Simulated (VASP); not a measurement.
# NbAl3N in VASP: notebook, part 2 of 2

VASP 6.6.1. Earlier steps stand in the parts before.

### Step 3. Single point, PBE

INCAR

```
SYSTEM = NbAl3N
PREC = Accurate ; ENCUT = 520
EDIFF = 1E-6 ; ISMEAR = 0
SIGMA = 0.1 ; LREAL = .False.
LASPH = .True. ; NELM = 120
ALGO = Normal ; ISIF = 2
LWAVE = .False. ; LCHARG = .False.
LDIPOL = .True. ; IDIPOL = 3
DIPOL = 0.5 0.5 0.306 ; GGA = PE
NBANDS = 38 ; GGA_COMPAT = .False.
NELMDL = -8
```

KPOINTS

```
Automatic mesh
0
Gamma
  6 6 1
  0 0 0
```

POSCAR

```
NbAl3N
1.0
    5.1050443420      0.0000000000      0.0000000000
    2.1979512388      4.6076553783      0.0000000000
    0.0000000000      0.0000000000     22.1818332812
Al Nb N
6 2 2
Direct
    0.5000000000      0.0000000000      0.1803277461
    0.0000000000      0.5000000000      0.1803277461
    0.0000000000      0.0000000000      0.2417303516
    0.0000000000      0.5000000000      0.3077292631
    0.5000000000      0.0000000000      0.3077292631
    0.5000000000      0.5000000000      0.3688528886
    0.5000000000      0.5000000000      0.2417303516
    0.0000000000      0.0000000000      0.3613157758
   -0.0438270267      0.2500000000      0.4337708772
    0.5438270267      0.2500000000      0.4337708772
```

Potentials or basis: VASP PAW PBE potentials, release 64 (Al, Nb_sv, N).

The run is started by

```
$ cat potpaw_PBE.64/Al/POTCAR potpaw_PBE.64/Nb_sv/POTCAR potpaw_PBE.64/N/POTCAR > POTCAR
$ mpirun -np 1 vasp_std > vasp.out
```

OUTCAR:

```text
SYSTEM = NbAl3N
   PREC = Accurate
   ENCUT = 520
   EDIFF = 1E-6
   ISMEAR = 0
   LREAL = .False.
   LASPH = .True.
   NELM = 120
   ISIF = 2
   GGA = PE
   NELMDL = -8

 ion  position               nearest neighbor table
   1  0.500  0.000  0.180-   2 2.72   2 2.72   5 2.83   7 2.89   7 2.89   3 2.89   3 2.89
   2  0.000  0.500  0.180-   1 2.72   1 2.72   4 2.83   3 2.89   3 2.89   7 2.89   7 2.89
   3  0.000  0.000  0.242-   8 2.65   7 2.72   7 2.72   2 2.89   2 2.89   1 2.89   1 2.89   4 2.94
                             4 2.94   5 2.94   5 2.94
   4  0.000  0.500  0.308-   5 2.72   5 2.72   8 2.82   8 2.82   2 2.83   6 2.89   6 2.89   3 2.94
                             3 2.94   7 2.94   7 2.94
   5  0.500  0.000  0.308-   4 2.72   4 2.72   8 2.82   8 2.82   1 2.83   6 2.89   6 2.89   7 2.94
                             7 2.94   3 2.94   3 2.94
   6  0.500  0.500  0.369-  10 1.87   9 2.56   8 2.73   8 2.73   7 2.82   5 2.89   5 2.89   4 2.89
                             4 2.89
   7  0.500  0.500  0.242-   3 2.72   3 2.72   6 2.82   1 2.89   1 2.89   2 2.89   2 2.89   5 2.94
                             5 2.94   4 2.94   4 2.94
   8  0.000  0.000  0.361-   9 2.00   3 2.65   6 2.73   6 2.73   4 2.82   4 2.82   5 2.82   5 2.82

   9  0.956  0.250  0.434-   8 2.00   6 2.56
  10  0.544  0.250  0.434-   6 1.87

  LATTYP: Found a base centered orthorhombic cell.
 ALAT       =     5.4480894262
 B/A-ratio  =     1.5849700078
 C/A-ratio  =     4.0714884698

  Lattice vectors:

 A1 = (  -2.1979512388,  -4.6076553783,   0.0000000000)
 A2 = (   5.1050443420,   0.0000000000,   0.0000000000)
 A3 = (   0.0000000000,   0.0000000000,  22.1818332812)

Analysis of symmetry for initial positions (statically):
=====================================================================
 Subroutine PRICEL returns:
 Original cell was already a primitive cell.

 Routine SETGRP: Setting up the symmetry group for a
 base centered orthorhombic supercell.

 Subroutine GETGRP returns: Found  1 space group operations
 (whereof  1 operations were pure point group operations)
 out of a pool of  8 trial point group operations.

[... 164 lines left out ...]
 dipolmoment           0.000000      0.000000     -0.121124 electrons x Angstroem

 number of electron      53.9999999 magnetization

 dipolmoment           0.000000      0.000000      0.408409 electrons x Angstroem

 Free energy of the ion-electron system (eV)
  ---------------------------------------------------
  ext. energy  EPLUGINS =         0.00000000
  ---------------------------------------------------
  free energy    TOTEN  =       -53.43794047 eV

  energy without entropy =      -53.39747826  energy(sigma->0) =      -53.41770936

 E-fermi :  -1.6137     XC(G=0):  -4.0231

 val. band max:       -1.6185875366   @ k =  -0.3333   0.5000   0.0000
 cond. band min:      -1.6006426734   @ k =   0.5000   0.1667   0.0000
 fundamental gap:      0.0179448632
 Fermi energy:        -1.6136678855

 k-point     1 :       0.0000    0.0000    0.0000
  band No.  band energies     occupation
      1     -56.3154      2.00000
      2     -56.2576      2.00000
      3     -32.5322      2.00000
      4     -32.4689      2.00000
      5     -32.4261      2.00000
      6     -32.3738      2.00000
[... 809 lines left out ...]
     37       1.9373      0.00000
     38       2.2299      0.00000

------------------------ aborting loop because EDIFF is reached ----------------------------------------

 vacuum level on the upper side and lower side of the slab       (xc-potential included)         1.385        -1.671

  FORCE on cell =-STRESS in cart. coord.  units (eV):
  Direction    XX          YY          ZZ          XY          YZ          ZX
  --------------------------------------------------------------------------------------
  -------------------------------------------------------------------------------------
  Total       -7.9421814     -3.7157923     -8.0034984      1.3143843     -1.2491227     -0.6973983
  in kB      -24.3878457    -11.4099849    -24.5761303      4.0360450     -3.8356480     -2.1414824
  external PRESSURE =     -20.1246536 kB  Pullay stress =       0.0000000 kB

 VOLUME and BASIS-vectors are now :
 -----------------------------------------------------------------------------
  energy-cutoff  :      520.00
  volume of cell :      521.77
      direct lattice vectors                 reciprocal lattice vectors
     5.105044342  0.000000000  0.000000000     0.195884684 -0.093441230  0.000000000
     2.197951239  4.607655378  0.000000000     0.000000000  0.217030120  0.000000000
     0.000000000  0.000000000 22.181833281     0.000000000  0.000000000  0.045081937

 POSITION                                       TOTAL-FORCE (eV/Angst)
 -----------------------------------------------------------------------------------
      2.55252      0.00000      4.00000        -0.007422     -0.006467      0.783322
      1.09898      2.30383      4.00000         0.027873      0.030367      0.769402
      0.00000      0.00000      5.36202         0.144622      0.021306     -1.436235
      1.09898      2.30383      6.82600        -0.091459     -0.181819     -0.309754
      2.55252      0.00000      6.82600         0.051918     -0.067455     -0.030415
      3.65150      2.30383      8.18183         0.263172     -0.245813      0.889874
      3.65150      2.30383      5.36202         0.058067     -0.257547      0.061929
      0.00000      0.00000      8.01465        -0.341809      1.973408      2.972741
      5.43079      1.15191      9.62183        -2.796572     -0.664302     -2.419013
      3.32575      1.15191      9.62183         2.691611     -0.601677     -1.281849
 -----------------------------------------------------------------------------------
    total drift:                                0.000006     -0.000000     -0.000874

  FREE ENERGIE OF THE ION-ELECTRON SYSTEM (eV)
  ---------------------------------------------------
  free  energy   TOTEN  =       -53.4379404729 eV

  energy  without entropy=      -53.3974782562  energy(sigma->0) =      -53.41770936

 vacuum level on the upper side and lower side of the slab         5.442         2.307
```

OSZICAR:

```text
N       E                     dE             d eps       ncg     rms          rms(c)
DAV:   1     0.367277939069E+03    0.36728E+03   -0.22940E+04  1824   0.110E+03
DAV:   2    -0.219953941560E+01   -0.36948E+03   -0.35815E+03  2042   0.296E+02
DAV:   3    -0.544462947129E+02   -0.52247E+02   -0.50670E+02  2416   0.950E+01
[... 23 lines left out ...]
DAV:  27    -0.534379242340E+02   -0.19602E-04   -0.14929E-06  1512   0.432E-03    0.784E-04
DAV:  28    -0.534379311367E+02   -0.69027E-05   -0.32656E-07  1322   0.272E-03    0.481E-04
DAV:  29    -0.534379374242E+02   -0.62876E-05   -0.44521E-07  1380   0.260E-03    0.296E-04
DAV:  30    -0.534379395097E+02   -0.20855E-05   -0.14011E-07  1264   0.212E-03    0.191E-04
DAV:  31    -0.534379404729E+02   -0.96316E-06   -0.91842E-08  1190   0.176E-03
   1 F= -.53437940E+02 E0= -.53417709E+02  d E =-.404622E-01
```

stdout:

```text
POSCAR found type information on POSCAR AlNbN
 POSCAR found :  3 types and      10 ions
 scaLAPACK will be used
 LDA part: xc-table for (Slater+PW92), standard interpolation
 POSCAR, INCAR and KPOINTS ok, starting setup
 FFT: planning ... GRIDC
 FFT: planning ... GRID_SOFT
 FFT: planning ... GRID
 WAVECAR not read
 entering main loop
```

It took 28 min on 1 thread of Oxide Virtual Turin-like, shared host; peak memory 0.74 GiB.

What came out:

```yaml
Free_energy: -53.4379 eV
Largest_force: 3.757 eV/Å
Band_gap_on_the_k_mesh: zero (bands 27 and 28 overlap by 0.07 eV)
```

Forces in eV/Å, atoms in the order of the input:
```
Al  -0.007 -0.006  0.783
Al   0.028  0.030  0.769
Al   0.145  0.021 -1.436
Al  -0.091 -0.182 -0.310
Al   0.052 -0.067 -0.030
Al   0.263 -0.246  0.890
Nb   0.058 -0.258  0.062
Nb  -0.342  1.973  2.973
N   -2.797 -0.664 -2.419
N    2.692 -0.602 -1.282
```

### Step 4. Single point, PBE

INCAR

```
SYSTEM = NbAl3N
PREC = Accurate
ENCUT = 520
EDIFF = 1E-6
ISMEAR = 0
SIGMA = 0.1
LREAL = .False.
LASPH = .True.
NELM = 120
ALGO = Normal
ISIF = 2
LWAVE = .False.
LCHARG = .True.
LDIPOL = .True.
IDIPOL = 3
DIPOL = 0.5 0.5 0.303
GGA = PE
LELF = .True.
LVHAR = .True.
LVACPOTAV = .True.
NBANDS = 38
GGA_COMPAT = .False.
NELMDL = -8
```

KPOINTS is that of step 3.

Changes to POSCAR since step 3:

```diff
@@ -16,3 +16,3 @@
     0.0000000000      0.0000000000      0.3613157758
-   -0.0438270267      0.2500000000      0.4337708772
-    0.5438270267      0.2500000000      0.4337708772
+    0.1422634236      0.2500000000      0.4193446576
+    0.3577365764      0.2500000000      0.4193446576
```

Potentials or basis: VASP PAW PBE potentials, release 64 (Al, Nb_sv, N).

The run is started by

```
$ cat potpaw_PBE.64/Al/POTCAR potpaw_PBE.64/Nb_sv/POTCAR potpaw_PBE.64/N/POTCAR > POTCAR
$ mpirun -np 1 vasp_std > vasp.out
```

OUTCAR:

```text
SYSTEM = NbAl3N
   PREC = Accurate
   ENCUT = 520
   EDIFF = 1E-6
   ISMEAR = 0
   LREAL = .False.
   LASPH = .True.
   NELM = 120
   ISIF = 2
   GGA = PE
   NELMDL = -8

 ion  position               nearest neighbor table
   1  0.500  0.000  0.180-   2 2.72   2 2.72   5 2.83   7 2.89   7 2.89   3 2.89   3 2.89
   2  0.000  0.500  0.180-   1 2.72   1 2.72   4 2.83   3 2.89   3 2.89   7 2.89   7 2.89
   3  0.000  0.000  0.242-   8 2.65   7 2.72   7 2.72   2 2.89   2 2.89   1 2.89   1 2.89   4 2.94
                             4 2.94   5 2.94   5 2.94
   4  0.000  0.500  0.308-   5 2.72   5 2.72   8 2.82   8 2.82   2 2.83   6 2.89   6 2.89   3 2.94
                             3 2.94   7 2.94   7 2.94
   5  0.500  0.000  0.308-   4 2.72   4 2.72   8 2.82   8 2.82   1 2.83   6 2.89   6 2.89   7 2.94
                             7 2.94   3 2.94   3 2.94
   6  0.500  0.500  0.369-  10 2.05   8 2.73   8 2.73   7 2.82   5 2.89   5 2.89   4 2.89   4 2.89

   7  0.500  0.500  0.242-   3 2.72   3 2.72   6 2.82   1 2.89   1 2.89   2 2.89   2 2.89   5 2.94
                             5 2.94   4 2.94   4 2.94
   8  0.000  0.000  0.361-   9 2.15   3 2.65   6 2.73   6 2.73   4 2.82   4 2.82   5 2.82   5 2.82

   9  0.142  0.250  0.419-  10 1.10   8 2.15
  10  0.358  0.250  0.419-   9 1.10   6 2.05

  LATTYP: Found a base centered orthorhombic cell.
 ALAT       =     5.4480894262
 B/A-ratio  =     1.5849700078
 C/A-ratio  =     4.0714884698

  Lattice vectors:

 A1 = (  -2.1979512388,  -4.6076553783,   0.0000000000)
 A2 = (   5.1050443420,   0.0000000000,   0.0000000000)
 A3 = (   0.0000000000,   0.0000000000,  22.1818332812)

Analysis of symmetry for initial positions (statically):
=====================================================================
 Subroutine PRICEL returns:
 Original cell was already a primitive cell.

 Routine SETGRP: Setting up the symmetry group for a
 base centered orthorhombic supercell.

 Subroutine GETGRP returns: Found  1 space group operations
 (whereof  1 operations were pure point group operations)
 out of a pool of  8 trial point group operations.

The static configuration has the point symmetry C_1 .
[... 160 lines left out ...]
 NGX is ok and might be reduce to    40
   NGX = 19   NGY = 19   NGZ = 83

 dipolmoment           0.000000      0.000000      0.105283 electrons x Angstroem

 number of electron      53.9999995 magnetization

 dipolmoment           0.000000      0.000000     -0.011408 electrons x Angstroem

 Free energy of the ion-electron system (eV)
  ---------------------------------------------------
  ext. energy  EPLUGINS =         0.00000000
  ---------------------------------------------------
  free energy    TOTEN  =       -55.93236773 eV

  energy without entropy =      -55.89836821  energy(sigma->0) =      -55.91536797

 E-fermi :  -0.3535     XC(G=0):  -3.9582

 val. band max:       -0.3591326166   @ k =  -0.1667   0.3333   0.0000
 cond. band min:      -0.3440016994   @ k =   0.3333   0.3333   0.0000
 fundamental gap:      0.0151309172
 Fermi energy:        -0.3534655673

 k-point     1 :       0.0000    0.0000    0.0000
  band No.  band energies     occupation
      1     -55.0347      2.00000
      2     -54.8548      2.00000
      3     -31.2448      2.00000
      4     -31.1525      2.00000
      5     -31.0847      2.00000
      6     -31.0445      2.00000
[... 809 lines left out ...]
     37       3.4292      0.00000
     38       3.5893      0.00000

------------------------ aborting loop because EDIFF is reached ----------------------------------------

  FORCE on cell =-STRESS in cart. coord.  units (eV):
  Direction    XX          YY          ZZ          XY          YZ          ZX
  --------------------------------------------------------------------------------------
  -------------------------------------------------------------------------------------
  Total        8.1341993     -2.2803240      0.8452764      0.9400549     -0.2282026      0.7799747
  in kB       24.9774701     -7.0021305      2.5955677      2.8866016     -0.7007356      2.3950477
  external PRESSURE =       6.8569691 kB  Pullay stress =       0.0000000 kB

 VOLUME and BASIS-vectors are now :
 -----------------------------------------------------------------------------
  energy-cutoff  :      520.00
  volume of cell :      521.77
      direct lattice vectors                 reciprocal lattice vectors
     5.105044342  0.000000000  0.000000000     0.195884684 -0.093441230  0.000000000
     2.197951239  4.607655378  0.000000000     0.000000000  0.217030120  0.000000000
     0.000000000  0.000000000 22.181833281     0.000000000  0.000000000  0.045081937

 POSITION                                       TOTAL-FORCE (eV/Angst)
 -----------------------------------------------------------------------------------
      2.55252      0.00000      4.00000         0.035769     -0.024412      0.837688
      1.09898      2.30383      4.00000         0.012062      0.033606      0.786058
      0.00000      0.00000      5.36202         0.075738      0.062417     -1.099452
      1.09898      2.30383      6.82600        -0.377468      0.035333     -0.610982
      2.55252      0.00000      6.82600        -0.027697     -0.399850     -0.599865
      3.65150      2.30383      8.18183         0.138665      0.792566     -0.260322
      3.65150      2.30383      5.36202        -0.236315     -0.159874     -0.448287
      0.00000      0.00000      8.01465         0.346747      0.449569     -0.117425
      1.27575      1.15191      9.30183        -9.806017     -1.782759     -0.184535
      2.37575      1.15191      9.30183         9.838516      0.993403      1.697121
 -----------------------------------------------------------------------------------
    total drift:                                0.000056      0.000054     -0.000311

  FREE ENERGIE OF THE ION-ELECTRON SYSTEM (eV)
  ---------------------------------------------------
  free  energy   TOTEN  =       -55.9323677327 eV

  energy  without entropy=      -55.8983682089  energy(sigma->0) =      -55.91536797

 vacuum level on the upper side and lower side of the slab         3.555         3.644
```

OSZICAR:

```text
N       E                     dE             d eps       ncg     rms          rms(c)
DAV:   1     0.383022629794E+03    0.38302E+03   -0.23115E+04  1832   0.110E+03
DAV:   2    -0.367649512970E+01   -0.38670E+03   -0.37324E+03  1996   0.303E+02
DAV:   3    -0.564628119109E+02   -0.52786E+02   -0.51806E+02  2552   0.105E+02
[... 22 lines left out ...]
DAV:  26    -0.559323554124E+02   -0.30011E-05   -0.31887E-07  1376   0.203E-03    0.430E-04
DAV:  27    -0.559323618155E+02   -0.64031E-05   -0.26758E-07  1300   0.180E-03    0.323E-04
DAV:  28    -0.559323652605E+02   -0.34450E-05   -0.12750E-07  1300   0.145E-03    0.255E-04
DAV:  29    -0.559323669714E+02   -0.17109E-05   -0.63595E-08  1206   0.121E-03    0.179E-04
DAV:  30    -0.559323677327E+02   -0.76134E-06   -0.35845E-08  1172   0.103E-03
   1 F= -.55932368E+02 E0= -.55915368E+02  d E =-.339995E-01
```

stdout:

```text
POSCAR found type information on POSCAR AlNbN
 POSCAR found :  3 types and      10 ions
 scaLAPACK will be used
 LDA part: xc-table for (Slater+PW92), standard interpolation
 POSCAR, INCAR and KPOINTS ok, starting setup
 FFT: planning ... GRIDC
 FFT: planning ... GRID_SOFT
 FFT: planning ... GRID
 WAVECAR not read
 entering main loop
 -----------------------------------------------------------------------------
|                                                                             |
|           W    W    AA    RRRRR   N    N  II  N    N   GGGG   !!!           |
|           W    W   A  A   R    R  NN   N  II  NN   N  G    G  !!!           |
|           W    W  A    A  R    R  N N  N  II  N N  N  G       !!!           |
|           W WW W  AAAAAA  RRRRR   N  N N  II  N  N N  G  GGG   !            |
|           WW  WW  A    A  R   R   N   NN  II  N   NN  G    G                |
|           W    W  A    A  R    R  N    N  II  N    N   GGGG   !!!           |
|                                                                             |
|     Did not find any points to average over, which means that no vacuum     |
|     field-free region was found. Please increase the size of  your cell     |
|     in the dimension of the dipole correction to obtain accurate            |
|     workfunction values.                                                    |
|                                                                             |
 -----------------------------------------------------------------------------
```

It took 26 min on 1 thread of Oxide Virtual Turin-like, shared host; peak memory 0.73 GiB.

Results:

```yaml
Free_energy: -55.9324 eV
Largest_force: 10.033 eV/Å
Band_gap_on_the_k_mesh: zero (bands 27 and 28 overlap by 0.30 eV)
```

Forces in eV/Å, atoms in the order of the input:
```
Al   0.036 -0.024  0.838
Al   0.012  0.034  0.786
Al   0.076  0.062 -1.099
Al  -0.377  0.035 -0.611
Al  -0.028 -0.400 -0.600
Al   0.139  0.793 -0.260
Nb  -0.236 -0.160 -0.448
Nb   0.347  0.450 -0.117
N   -9.806 -1.783 -0.185
N    9.839  0.993  1.697
```

Caveat: the standard files for N, O and F lose accuracy on very short bonds.

### Step 5. Single point, PBE

INCAR

```
ALGO = Normal
DIPOL = 0.5 0.5 0.309
EDIFF = 1E-6
ENCUT = 520
GGA = PE
GGA_COMPAT = F
IDIPOL = 3
ISIF = 2
ISMEAR = 0
LASPH = T
LCHARG = F
LDIPOL = T
LREAL = F
LWAVE = F
NBANDS = 38
NELM = 120
NELMDL = -8
PREC = Accurate
SIGMA = 0.1
```

KPOINTS

```
k-points
0
Gamma
  6 6 1
```

Changes to POSCAR since step 4:

```diff
@@ -16,3 +16,3 @@
     0.0000000000      0.0000000000      0.3613157758
-    0.1422634236      0.2500000000      0.4193446576
-    0.3577365764      0.2500000000      0.4193446576
+    0.1422634236      0.2500000000      0.4481970969
+    0.3577365764      0.2500000000      0.4481970969
```

The run is started by

```
$ cat potpaw_PBE.64/Al/POTCAR potpaw_PBE.64/Nb_sv/POTCAR potpaw_PBE.64/N/POTCAR > POTCAR
$ mpirun -np 1 vasp_std > vasp.out
```

Wall time 22 min (1 thread of Oxide Virtual Turin-like, shared host); peak memory 0.74 GiB.

The run converged. Its results:

```yaml
Free_energy: -56.5058 eV
Largest_force: 5.605 eV/Å
Band_gap_on_the_k_mesh: zero (bands 27 and 28 overlap by 0.21 eV)
```

Forces in eV/Å, atoms in the order of the input:
```
Al   0.006 -0.014  0.915
Al  -0.018  0.002  0.890
Al   0.029  0.037 -0.958
Al  -0.121  0.065 -0.175
Al   0.024 -0.128 -0.209
Al   0.087  0.457 -0.383
Nb   0.005 -0.011 -0.975
Nb   0.473  0.305  0.337
N   -5.535 -0.792 -0.388
N    5.050  0.079  0.945
```

Levels at points of the mesh, in eV from the Fermi level:
```csv
k point,band 23,band 24,band 25,band 26,band 27,band 28,band 29,band 30,band 31,band 32
"(0.00, 0.00, 0.00)",-1.40,-1.17,-0.66,-0.63,-0.31,-0.02,0.61,1.09,1.59,1.64
"(0.50, 0.00, 0.00)",-0.96,-0.72,-0.53,-0.49,-0.20,0.52,0.71,0.92,0.99,1.75
"(0.00, 0.50, 0.00)",-0.85,-0.66,-0.52,-0.37,-0.34,0.51,0.63,0.90,1.35,1.64
"(0.50, 0.50, 0.00)",-1.02,-0.88,-0.20,-0.06,0.10,0.33,0.45,0.58,0.95,1.43
```

Caveat: the standard files for N, O and F lose accuracy on very short bonds.

### Step 6. The runs side by side

| cell | gap on the mesh (eV) | largest force (eV/Å) |
| --- | --- | --- |
| as given, atomic positions A | none | 12.79 |
| as given, atomic positions B | none | 3.76 |
| as given, atomic positions C | none | 10.03 |
| as given, atomic positions D | none | 5.60 |

Alike in all rows: task single point; level PBE; potentials or basis VASP PAW PBE potentials, release 64 (Al, Nb_sv, N); no spin polarisation; k mesh 6 × 6 × 1; cutoff (eV) 520; smearing gaussian 0.1 eV.

Caveats: the standard files for N, O and F lose accuracy on very short bonds (at least some runs).

Total energies depend on the potentials used, so only differences within one code and one set of settings carry meaning.

The gap in the log of VASP goes by the Fermi energy; the results here count the filled bands.